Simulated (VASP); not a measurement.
# NiBi (P6_3/mmc) in VASP: single point with PBEsol

Aim: the single point of NiBi with PBEsol.

Program: VASP 6.6.1. These are calculated values, not measurements. Logs are shortened: lines on timing, memory, paths and dates and some standing lists are left out, and cuts for length are marked.

## 1. The cell of the first run

The structure is hexagonal, space group P6_3/mmc (No. 194). Conventional cell: a = 4.118 Å, b = 4.118 Å, c = 5.244 Å, α = 90.00°, β = 90.00°, γ = 120.00°. Ni (site symmetry -3m) has 2 Ni at 2.62 Å and 6 Bi at 2.71 Å within 3.5 Å. Within 3.6 Å of Bi (site symmetry -6m2) lie 6 Ni at 2.71 Å and 6 Bi at 3.54 Å.

## 2. Single point, PBEsol

Input file INCAR:

```
ALGO     = Normal         # electronic algorithm
EDIFF    = 1E-6           # SCF threshold, eV
ENCUT    = 520            # plane-wave cutoff, eV
GGA      = PS             # functional
ISIF     = 2              # what is computed and relaxed
ISMEAR   = -1             # smearing method
LASPH    = T              # aspherical terms in the spheres
LCHARG   = F              # write CHGCAR
LREAL    = F              # projectors in reciprocal space
LWAVE    = F              # write WAVECAR
NBANDS   = 33             # bands
NELM     = 100            # most SCF steps
PREC     = Accurate       # precision mode
SIGMA    = 0.05           # smearing width, eV
```

Input file KPOINTS:

```
k-points
0
Gamma
  10 10 7
```

Input file POSCAR:

```
NiBi
1.0
    4.1179380196      0.0000000000      0.0000000000
   -2.0589690098      3.5662389362      0.0000000000
    0.0000000000      0.0000000000      5.2438096600
Ni Bi
2 2
Direct
    0.0000000000      0.0000000000      0.5000000000
    0.0000000000      0.0000000000      0.0000000000
    0.3333333333      0.6666666667      0.2500000000
    0.6666666667      0.3333333333      0.7500000000
```

Potentials or basis: VASP PAW PBE potentials, release 64 (Ni, Bi_d).

Started as:

```bash
> cat potpaw_PBE.64/Ni/POTCAR potpaw_PBE.64/Bi_d/POTCAR > POTCAR
> mpirun -np 1 vasp_std > vasp.out
```

OUTCAR:

```text
EDIFF = 1E-6
   ENCUT = 520
   GGA = PS
   ISIF = 2
   ISMEAR = -1
   LASPH = T
   LREAL = F
   NELM = 100
   PREC = Accurate

 ion  position               nearest neighbor table
   1  0.000  0.000  0.500-   2 2.62   2 2.62   4 2.71   3 2.71   4 2.71   3 2.71   4 2.71   3 2.71

   2  0.000  0.000  0.000-   1 2.62   1 2.62   4 2.71   3 2.71   4 2.71   3 2.71   4 2.71   3 2.71

   3  0.333  0.667  0.250-   1 2.71   2 2.71   1 2.71   2 2.71   1 2.71   2 2.71   4 3.54   4 3.54
                             4 3.54   4 3.54   4 3.54   4 3.54
   4  0.667  0.333  0.750-   1 2.71   2 2.71   1 2.71   2 2.71   1 2.71   2 2.71   3 3.54   3 3.54
                             3 3.54   3 3.54   3 3.54   3 3.54

  LATTYP: Found a hexagonal cell.
 ALAT       =     4.1179380196
 C/A-ratio  =     1.2734066504

  Lattice vectors:

 A1 = (   4.1179380196,   0.0000000000,   0.0000000000)
 A2 = (  -2.0589690098,   3.5662389362,   0.0000000000)
 A3 = (   0.0000000000,   0.0000000000,   5.2438096600)

Analysis of symmetry for initial positions (statically):
=====================================================================
 Subroutine PRICEL returns:
 Original cell was already a primitive cell.

 Routine SETGRP: Setting up the symmetry group for a
 hexagonal supercell.

 Subroutine GETGRP returns: Found 24 space group operations
 (whereof 12 operations were pure point group operations)
 out of a pool of 24 trial point group operations.

The static configuration has the point symmetry D_3d.
 The point group associated with its full space group is D_6h.

Analysis of symmetry for dynamics (positions and initial velocities):
=====================================================================
 Subroutine PRICEL returns:
 Original cell was already a primitive cell.

 Routine SETGRP: Setting up the symmetry group for a
 hexagonal supercell.

 Subroutine GETGRP returns: Found 24 space group operations
 (whereof 12 operations were pure point group operations)
 out of a pool of 24 trial point group operations.

The dynamic configuration has the point symmetry D_3d.
 The point group associated with its full space group is D_6h.

 Subroutine INISYM returns: Found 24 space group operations
 (whereof 12 operations are pure point group operations),
 and found     1 'primitive' translations

----------------------------------------------------------------------------------------

                                     Primitive cell

  volume of cell :      77.0082

  direct lattice vectors                    reciprocal lattice vectors
     4.117938020  0.000000000  0.000000000     0.242839983  0.140203730  0.000000000
    -2.058969010  3.566238936  0.000000000     0.000000000  0.280407459  0.000000000
     0.000000000  0.000000000  5.243809660     0.000000000  0.000000000  0.190701048

  length of vectors
     4.117938020  4.117938020  5.243809660     0.280407459  0.280407459  0.190701048

  position of ions in fractional coordinates (direct lattice)
     0.000000000  0.000000000  0.500000000
     0.000000000  0.000000000  0.000000000
     0.333333333  0.666666667  0.250000000
     0.666666667  0.333333333  0.750000000

  ion indices of the primitive-cell ions
   primitive index   ion index
                 1           1
                 2           2
                 3           3
                 4           4

----------------------------------------------------------------------------------------

 KPOINTS: k-points

Automatic generation of k-mesh.
 Grid dimensions read from file:
 generate k-points for:   10   10    7

 Generating k-lattice:

  Cartesian coordinates                     Fractional coordinates (reciprocal lattice)
     0.024283998  0.014020373  0.000000000     0.100000000  0.000000000  0.000000000
     0.000000000  0.028040746  0.000000000     0.000000000  0.100000000  0.000000000
     0.000000000  0.000000000  0.027243007     0.000000000  0.000000000  0.142857143

  Length of vectors
     0.028040746  0.028040746  0.027243007

  Shift w.r.t. Gamma in fractional coordinates (k-lattice)
     0.000000000  0.000000000  0.000000000

 Subroutine IBZKPT returns following result:
 ===========================================

 Found     56 irreducible k-points:

 Following reciprocal coordinates:
            Coordinates               Weight
  0.000000  0.000000  0.000000      1.000000
  0.100000  0.000000  0.000000      6.000000
  0.200000  0.000000  0.000000      6.000000
  0.300000  0.000000  0.000000      6.000000
  0.400000 -0.000000  0.000000      6.000000
  0.500000  0.000000  0.000000      3.000000
[... 16 lines left out ...]
  0.300000  0.100000  0.142857     24.000000
  0.400000  0.100000  0.142857     24.000000
 [... further k-points ...]
   k-points           NKPTS =     56   k-points in BZ     NKDIM =     56   number of bands    NBANDS=     33
   number of dos      NEDOS =    301   number of ions     NIONS =      4
   total plane-waves  NPLWV =  40960
   dimension x,y,z NGX =    32 NGY =   32 NGZ =   40
   dimension x,y,z NGXF=    64 NGYF=   64 NGZF=   80
   ions per type =               2   2
   NGX,Y,Z   is equivalent  to a cutoff of  12.92, 12.92, 12.68 a.u.
   NGXF,Y,Z  is equivalent  to a cutoff of  25.84, 25.84, 25.36 a.u.
 SYSTEM =  unknown system
   PREC   = accura    normal or accurate (medium, high low for compatibility)
   ISTART =      0    job   : 0-new  1-cont  2-samecut
   ICHARG =      2    charge: 1-file 2-atom 10-const
   ISPIN  =      1    spin polarized calculation?
   LNONCOLLINEAR =      F non collinear calculations
   LSORBIT =      F    spin-orbit coupling
   LASPH  =      T    aspherical Exc in radial PAW
   ENCUT  =  520.0 eV  38.22 Ry    6.18 a.u.   7.66  7.66  9.75*2*pi/ulx,y,z
   NELM   =    100;   NELMIN=  2; NELMDL= -5     # of ELM steps
   EDIFF  = 0.1E-05   stopping-criterion for ELM
   LREAL  =      F    real-space projection
   EDIFFG = 0.1E-04   stopping-criterion for IOM
   NSW    =      0    number of steps for IOM
   IBRION =     -1    ionic relax: 0-MD 1-quasi-New 2-CG
   NFREE  =      0    steps in history (QN), initial steepest desc. (CG)
   ISIF   =      2    stress and relaxation
   ISYM   =      2    0-nonsym 1-usesym 2-fastsym
   POTIM  = 0.5000    time-step for ionic-motion
   TEBEG  =    0.0;   TEEND  =   0.0 temperature during run
   PSTRESS=    0.0 pullay stress
   NELECT =      50.0000    total number of electrons
   NUPDOWN=      -1.0000    fix difference up-down
   EMIN   =  10.00;   EMAX   =-10.00  energy-range for DOS
   EFERMI =   0.00;   METHOD = LEGACY
   ISMEAR =    -1;   SIGMA  =   0.05  broadening in eV -4-tet -1-fermi 0-gaus
   EFERMI_NEDOS =   21; number of points for ismear=-14 and -15
   IALGO  =     38    algorithm
   IMIX   =      4    mixing-type and parameters
     AMIX     =   0.40;   BMIX     =  1.00
     AMIX_MAG =   1.60;   BMIX_MAG =  1.00
  volume/ion in A,a.u.               =      19.25       129.92
  Fermi-wavevector in a.u.,A,eV,Ry     =   1.417596  2.678868 27.341970  2.009578
  Thomas-Fermi vector in A             =   2.538810
   LORBIT       =      0    0 simple, 1 ext, 2 COOP (PROOUT), +10 PAW based schemes
   GGA     = PS    functional components
   LHFCALC =     F    Hartree Fock is set to
   AEXX    =    0.0000 exact exchange contribution
   IVDW    =     0    specifies the selected vdW correction
   LEPSILON=     F    determine dielectric tensor
   LRPA    =     F    only Hartree local field effects (RPA)
 non-spin polarized calculation
  energy-cutoff  :      520.00
  volume of cell :       77.01
 maximum number of plane-waves:      2119
 NGX is ok and might be reduce to    32
   NGX = 15   NGY = 15   NGZ = 19

 number of electron      49.9999988 magnetization

 Free energy of the ion-electron system (eV)
  ---------------------------------------------------
  ext. energy  EPLUGINS =         0.00000000
  ---------------------------------------------------
  free energy    TOTEN  =       -21.11737779 eV

  energy without entropy =      -21.09270918  energy(sigma->0) =      -21.10504348

 E-fermi :   9.0526     XC(G=0): -11.6466

 val. band max:        9.0472553150   @ k =   0.0000   0.0000   0.1429
 cond. band min:       9.0808592816   @ k =   0.2000   0.1000   0.2857
 fundamental gap:      0.0336039666
 Fermi energy:         9.0526035419

 k-point     1 :       0.0000    0.0000    0.0000
  band No.  band energies     occupation
      1     -13.6890      2.00000
      2     -13.6890      2.00000
      3     -13.6511      2.00000
      4     -13.6047      2.00000
      5     -13.6047      2.00000
      6     -13.6014      2.00000
[... 25 lines left out ...]
     32      15.7653      0.00000
     33      16.6235      0.00000

 k-point     2 :       0.1000    0.0000    0.0000
  band No.  band energies     occupation
      1     -13.6910      2.00000
      2     -13.6876      2.00000
      3     -13.6511      2.00000
      4     -13.6159      2.00000
      5     -13.6035      2.00000
      6     -13.5974      2.00000
[... 25 lines left out ...]
     32      15.9166      0.00000
     33      15.9217      0.00000

 k-point     3 :       0.2000    0.0000    0.0000
  band No.  band energies     occupation
      1     -13.6960      2.00000
      2     -13.6847      2.00000
      3     -13.6533      2.00000
      4     -13.6242      2.00000
      5     -13.5983      2.00000
      6     -13.5894      2.00000
[... 25 lines left out ...]
     32      15.8845      0.00000
     33      16.1283      0.00000

 k-point     4 :       0.3000    0.0000    0.0000
  band No.  band energies     occupation
      1     -13.7018      2.00000
      2     -13.6834      2.00000
      3     -13.6605      2.00000
      4     -13.6235      2.00000
      5     -13.5904      2.00000
      6     -13.5838      2.00000
[... 25 lines left out ...]
     32      15.4397      0.00000
     33      16.9153      0.00000

 k-point     5 :       0.4000   -0.0000    0.0000
  band No.  band energies     occupation
      1     -13.7062      2.00000
      2     -13.6849      2.00000
      3     -13.6679      2.00000
      4     -13.6189      2.00000
      5     -13.5892      2.00000
      6     -13.5836      2.00000
[... 604 lines left out ...]
 k-point    22 :       0.2000    0.1000    0.1429
  band No.  band energies     occupation
      1     -13.6985      2.00000
      2     -13.6795      2.00000
      3     -13.6523      2.00000
      4     -13.6288      2.00000
      5     -13.5948      2.00000
      6     -13.5929      2.00000
[... 25 lines left out ...]
     32      15.9404      0.00000
     33      16.5219      0.00000

 k-point    23 :       0.3000    0.1000    0.1429
  band No.  band energies     occupation
      1     -13.7048      2.00000
      2     -13.6771      2.00000
      3     -13.6570      2.00000
      4     -13.6262      2.00000
      5     -13.5951      2.00000
      6     -13.5892      2.00000
[... 25 lines left out ...]
     32      16.7207      0.00000
     33      17.3605      0.00000

 k-point    24 :       0.4000    0.1000    0.1429
  band No.  band energies     occupation
      1     -13.7088      2.00000
      2     -13.6764      2.00000
      3     -13.6619      2.00000
      4     -13.6163      2.00000
      5     -13.6046      2.00000
      6     -13.5857      2.00000
[... 25 lines left out ...]
     32      17.6039      0.00000
     33      18.4534      0.00000

 [... further k-points ...]
[... 5 lines left out ...]
  --------------------------------------------------------------------------------------
  -------------------------------------------------------------------------------------
  Total       -0.8966793     -0.8966793     -1.2772773      0.0000000      0.0000000      0.0000000
  in kB      -18.6556569    -18.6556569    -26.5741020      0.0000000      0.0000000      0.0000000
  external PRESSURE =     -21.2951386 kB  Pullay stress =       0.0000000 kB

 VOLUME and BASIS-vectors are now :
 -----------------------------------------------------------------------------
  energy-cutoff  :      520.00
  volume of cell :       77.01
      direct lattice vectors                 reciprocal lattice vectors
     4.117938020  0.000000000  0.000000000     0.242839983  0.140203730  0.000000000
    -2.058969010  3.566238936  0.000000000     0.000000000  0.280407459  0.000000000
     0.000000000  0.000000000  5.243809660     0.000000000  0.000000000  0.190701048

 POSITION                                       TOTAL-FORCE (eV/Angst)
 -----------------------------------------------------------------------------------
      0.00000      0.00000      2.62190        -0.000000      0.000000      0.000000
      0.00000      0.00000      0.00000        -0.000000      0.000000      0.000000
     -0.00000      2.37749      1.31095        -0.000000      0.000000     -0.000000
      2.05897      1.18875      3.93286         0.000000     -0.000000      0.000000
 -----------------------------------------------------------------------------------
    total drift:                                0.000000     -0.000000      0.000000

  FREE ENERGIE OF THE ION-ELECTRON SYSTEM (eV)
  ---------------------------------------------------
  free  energy   TOTEN  =       -21.1173777851 eV

  energy  without entropy=      -21.0927091821  energy(sigma->0) =      -21.10504348
```

Wall time 3.1 min (1 thread of Intel Xeon Platinum 8375C at 2.90GHz (Ice Lake), shared host); peak memory 0.26 GiB.

What came out:

```
Free energy            : -21.1174 eV
Pressure               : -2.1 GPa
Band gap on the k mesh : zero (bands 25 and 26 overlap by 2.78 eV)
```

Levels at points of the mesh, in eV from the Fermi level:
```
           k point  band 23  band 24  band 25  band 26  band 27  band 28
(0.00, 0.00, 0.00)     0.15     0.84     0.84     2.45     2.45     2.77
(0.50, 0.00, 0.00)    -1.25    -1.04    -0.98    -0.71     1.33     3.61
```

Caveat: the PAW data sets were made with another functional, which shifts forces and pressure a little; spin-orbit coupling is left out, which moves the levels of the heavy elements.

The gap in the log of VASP goes by the Fermi energy; the results here count the filled bands.